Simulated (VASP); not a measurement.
# ZrB (Fm-3m) in VASP: notebook, part 2 of 2

VASP 6.6.1. The steps go on from the part before.

## 3. Relaxation of cell and atoms, PBE

Input file INCAR:

```
SYSTEM = ZrB
ALGO = Fast
EDIFF = 1E-6
EDIFFG = -0.02
ENCUT = 600
GGA = PE
IBRION = 2
ISIF = 3
ISMEAR = 0
LASPH = .TRUE.
LCHARG = .FALSE.
LREAL = .FALSE.
LWAVE = .FALSE.
NELM = 100
NSW = 70
PREC = Accurate
SIGMA = 0.1
```

Input file KPOINTS:

```
k-points
0
G
  20 20 20
  0 0 0
```

Input file POSCAR:

```
ZrB
1.0
    0.0000000000      2.4515811075      2.4515811075
    2.4515811075      0.0000000000      2.4515811075
    2.4515811075      2.4515811075      0.0000000000
Zr B
1 1
Direct
    0.0000000000      0.0000000000      0.0000000000
    0.5000000000      0.5000000000      0.5000000000
```

Potentials or basis: VASP PAW PBE potentials, release 64 (Zr_sv, B).

The run is started by

```sh
$ cat potpaw_PBE.64/Zr_sv/POTCAR potpaw_PBE.64/B/POTCAR > POTCAR
$ mpirun -np 1 vasp_std > vasp.out
```

OUTCAR:

```text
SYSTEM = ZrB
   EDIFF = 1E-6
   EDIFFG = -0.02
   ENCUT = 600
   GGA = PE
   IBRION = 2
   ISIF = 3
   ISMEAR = 0
   LASPH = .TRUE.
   LREAL = .FALSE.
   NELM = 100
   NSW = 70
   PREC = Accurate

 ion  position               nearest neighbor table
   1  0.000  0.000  0.000-   2 2.45   2 2.45   2 2.45   2 2.45   2 2.45   2 2.45
   2  0.500  0.500  0.500-   1 2.45   1 2.45   1 2.45   1 2.45   1 2.45   1 2.45

  LATTYP: Found a face centered cubic cell.
 ALAT       =     4.9031622150

  Lattice vectors:

 A1 = (   0.0000000000,   2.4515811075,   2.4515811075)
 A2 = (   2.4515811075,   0.0000000000,   2.4515811075)
 A3 = (   2.4515811075,   2.4515811075,   0.0000000000)

Analysis of symmetry for initial positions (statically):
=====================================================================
 Subroutine PRICEL returns:
 Original cell was already a primitive cell.

 Routine SETGRP: Setting up the symmetry group for a
 face centered cubic supercell.

 Subroutine GETGRP returns: Found 48 space group operations
 (whereof 48 operations were pure point group operations)
 out of a pool of 48 trial point group operations.

The static configuration has the point symmetry O_h .

[... 167 lines left out ...]
 fundamental gap:      0.0076514900
 Fermi energy:         7.4578788616

 k-point     1 :       0.0000    0.0000    0.0000
  band No.  band energies     occupation
      1     -40.0261      2.00000
      2     -17.8519      2.00000
      3     -17.8519      2.00000
      4     -17.8519      2.00000
      5      -0.5833      2.00000
      6       9.2016      0.00000
      7       9.2016      0.00000
      8       9.2018      0.00000
      9      10.8827      0.00000
     10      10.8829      0.00000
     11      10.8829      0.00000
[... 309 lines left out ...]
 k-point    24 :      -0.3500    0.0500    0.0000
  band No.  band energies     occupation
      1     -39.9771      2.00000
      2     -18.3030      2.00000
      3     -17.9151      2.00000
      4     -17.8954      2.00000
      5       1.9257      2.00000
      6       5.0779      2.00000
      7       6.5687      2.00000
      8       6.6856      2.00000
      9      11.3820      0.00000
     10      11.7291      0.00000
     11      12.6374      0.00000

 [... further k-points ...]
[... 5 lines left out ...]
  --------------------------------------------------------------------------------------
  -------------------------------------------------------------------------------------
  Total        0.0364779      0.0364779      0.0364779     -0.0000000      0.0000000     -0.0000000
  in kB        1.9832229      1.9832229      1.9832229     -0.0000000      0.0000000     -0.0000000
  external PRESSURE =       1.9832229 kB  Pullay stress =       0.0000000 kB

 VOLUME and BASIS-vectors are now :
 -----------------------------------------------------------------------------
  energy-cutoff  :      600.00
  volume of cell :       29.47
      direct lattice vectors                 reciprocal lattice vectors
     0.000000000  2.451581108  2.451581108    -0.203950014  0.203950014  0.203950014
     2.451581108  0.000000000  2.451581108     0.203950014 -0.203950014  0.203950014
     2.451581108  2.451581108  0.000000000     0.203950014  0.203950014 -0.203950014

 POSITION                                       TOTAL-FORCE (eV/Angst)
 -----------------------------------------------------------------------------------
      0.00000      0.00000      0.00000         0.000000      0.000000      0.000000
      2.45158      2.45158      2.45158        -0.000000      0.000000     -0.000000
 -----------------------------------------------------------------------------------
    total drift:                               -0.000000      0.000000      0.000000

  FREE ENERGIE OF THE ION-ELECTRON SYSTEM (eV)
  ---------------------------------------------------
  free  energy   TOTEN  =       -16.0077373268 eV

  energy  without entropy=      -16.0016530674  energy(sigma->0) =      -16.00469520

 reached required accuracy - stopping structural energy minimisation
```

CONTCAR:

```text
ZrB
   1.00000000000000
     0.0000000000000000    2.4515811075000000    2.4515811075000000
     2.4515811075000000    0.0000000000000000    2.4515811075000000
     2.4515811075000000    2.4515811075000000    0.0000000000000000
  Zr              B
     1     1
Direct
     0.0000000000000000    0.0000000000000000    0.0000000000000000
     0.5000000000000000    0.5000000000000000    0.5000000000000000

  0.00000000E+00  0.00000000E+00  0.00000000E+00
  0.00000000E+00  0.00000000E+00  0.00000000E+00
```

Wall time 94 s (1 thread of Intel Xeon Platinum 8375C at 2.90GHz (Ice Lake), shared host); peak memory 0.25 GiB.

Results:

* Free energy: -16.0077 eV
* Pressure after relaxing: 0.2 GPa
* Band gap on the k mesh: none (metal or under the smearing width)

Final structure:
```cif
data_structure
_symmetry_space_group_name_H-M 'P 1'
_symmetry_Int_Tables_number 1
_cell_length_a 3.4671
_cell_length_b 3.4671
_cell_length_c 3.4671
_cell_angle_alpha 60.000
_cell_angle_beta 60.000
_cell_angle_gamma 60.000
_cell_volume 29.47
loop_
_atom_site_label
_atom_site_type_symbol
_atom_site_fract_x
_atom_site_fract_y
_atom_site_fract_z
_atom_site_occupancy
Zr1 Zr 0.00000 0.00000 0.00000 1
B1 B 0.50000 0.50000 0.50000 1
```

Levels at points of the mesh, in eV from the Fermi level:
```tsv
k point	band 4	band 5	band 6	band 7	band 8	band 9	band 10	band 11
(0.00, 0.00, 0.00)	-25.31	-8.04	1.74	1.74	1.74	3.42	3.43	3.43
(0.50, 0.00, 0.00)	-25.37	-4.18	-3.80	-1.16	-1.16	4.81	4.81	6.13
(0.50, 0.50, 0.00)	-25.50	-6.10	-0.79	-0.77	2.04	2.04	4.55	5.72
```

Caveat: the relaxation stopped at its first step, so nothing moved.

## 4. Single point, PBE

This run uses another cell than the first one, of 12.57 Å³/atom, 0.853 times its volume.

Input file INCAR:

```
SYSTEM = ZrB
  PREC = Accurate
  ENCUT = 520
  EDIFF = 1E-7
  ISMEAR = 0
  SIGMA = 0.1
  LREAL = .False.
  LASPH = .True.
  NELM = 100
  ALGO = Normal
  ISIF = 2
  LWAVE = .False.
  LCHARG = .False.
  GGA = PE
  NBANDS = 14
```

Input file KPOINTS:

```
regular mesh
0
Gamma
  6 6 6
  0 0 0
```

Input file POSCAR:

```
ZrB
1.0
    0.0000000000      2.3250000000      2.3250000000
    2.3250000000      0.0000000000      2.3250000000
    2.3250000000      2.3250000000      0.0000000000
Zr B
1 1
Direct
    0.0000000000      0.0000000000      0.0000000000
    0.5000000000      0.5000000000      0.5000000000
```

Potentials or basis: VASP PAW PBE potentials, release 64 (Zr_sv, B).

The run is started by

```sh
$ cat potpaw_PBE.64/Zr_sv/POTCAR potpaw_PBE.64/B/POTCAR > POTCAR
$ mpirun -np 1 vasp_std > vasp.out
```

OUTCAR:

```text
SYSTEM = ZrB
   PREC = Accurate
   ENCUT = 520
   EDIFF = 1E-7
   ISMEAR = 0
   LREAL = .False.
   LASPH = .True.
   NELM = 100
   ISIF = 2
   GGA = PE

 ion  position               nearest neighbor table
   1  0.000  0.000  0.000-   2 2.33   2 2.33   2 2.33   2 2.33   2 2.33   2 2.33
   2  0.500  0.500  0.500-   1 2.33   1 2.33   1 2.33   1 2.33   1 2.33   1 2.33

  LATTYP: Found a face centered cubic cell.
 ALAT       =     4.6500000000

  Lattice vectors:

 A1 = (   0.0000000000,   2.3250000000,   2.3250000000)
 A2 = (   2.3250000000,   0.0000000000,   2.3250000000)
[... 448 lines left out ...]

  FORCE on cell =-STRESS in cart. coord.  units (eV):
  Direction    XX          YY          ZZ          XY          YZ          ZX
  --------------------------------------------------------------------------------------
  -------------------------------------------------------------------------------------
  Total        5.5008151      5.5008151      5.5008151      0.0000000      0.0000000      0.0000000
  in kB      350.6216737    350.6216737    350.6216737      0.0000000      0.0000000      0.0000000
  external PRESSURE =     350.6216737 kB  Pullay stress =       0.0000000 kB

 VOLUME and BASIS-vectors are now :
 -----------------------------------------------------------------------------
  energy-cutoff  :      520.00
  volume of cell :       25.14
      direct lattice vectors                 reciprocal lattice vectors
     0.000000000  2.325000000  2.325000000    -0.215053763  0.215053763  0.215053763
     2.325000000  0.000000000  2.325000000     0.215053763 -0.215053763  0.215053763
     2.325000000  2.325000000  0.000000000     0.215053763  0.215053763 -0.215053763

 POSITION                                       TOTAL-FORCE (eV/Angst)
 -----------------------------------------------------------------------------------
      0.00000      0.00000      0.00000        -0.000000      0.000000      0.000000
      2.32500      2.32500      2.32500         0.000000      0.000000     -0.000000
 -----------------------------------------------------------------------------------
    total drift:                                0.000000     -0.000000     -0.000000

  FREE ENERGIE OF THE ION-ELECTRON SYSTEM (eV)
  ---------------------------------------------------
  free  energy   TOTEN  =       -15.5950726936 eV

  energy  without entropy=      -15.5857029300  energy(sigma->0) =      -15.59038781
```

Run time: 4 s. Hardware: 1 thread of Intel Xeon Platinum 8375C at 2.90GHz (Ice Lake), shared host; peak memory 0.13 GiB.

Results:

| Property | Result |
| --- | --- |
| Free energy | -15.5951 eV |
| Pressure | 35.1 GPa |
| Band gap on the k mesh | none (metal or under the smearing width) |

Levels at points of the mesh, in eV from the Fermi level:
```tsv
k point	band 4	band 5	band 6	band 7	band 8	band 9	band 10	band 11	band 12	band 13
(0.00, 0.00, 0.00)	-24.34	-8.15	2.10	2.10	2.10	3.88	3.88	4.00	4.00	4.00
(0.50, 0.00, 0.00)	-24.43	-4.01	-3.43	-1.23	-1.23	5.95	5.95	7.55	8.44	13.57
(0.50, 0.50, 0.00)	-24.67	-6.32	-0.94	-0.12	2.73	2.73	5.65	7.11	7.11	10.85
```

Caveat: the k mesh is coarse (spacing up to 0.39 Å⁻¹), so the values aren't converged; the pressure on the cell as given is tens of GPa.

## 5. Summary

| task | cell | k mesh | cutoff (eV) | mesh quality | gap on the mesh (eV) | pressure (GPa) |
| --- | --- | --- | --- | --- | --- | --- |
| single point | Fm-3m, 14.73 Å³/atom | 20 × 20 × 20 | 520 | not flagged | none | 0.2 |
| relaxation of cell and atoms | relaxed | 20 × 20 × 20 | 600 | not flagged | none | 0.2 |
| single point | Fm-3m, 12.57 Å³/atom | 6 × 6 × 6 | 520 | coarse | none | 35.1 |

Alike in all rows: level PBE; potentials or basis VASP PAW PBE potentials, release 64 (Zr_sv, B); no spin polarisation; smearing gaussian 0.1 eV.

Caveats: some runs use coarse meshes; the relaxation stopped at its first step, so nothing moved (some runs); the pressure on the cell as given is tens of GPa (some runs).

Absolute energies hang on the potentials; compare differences alone.
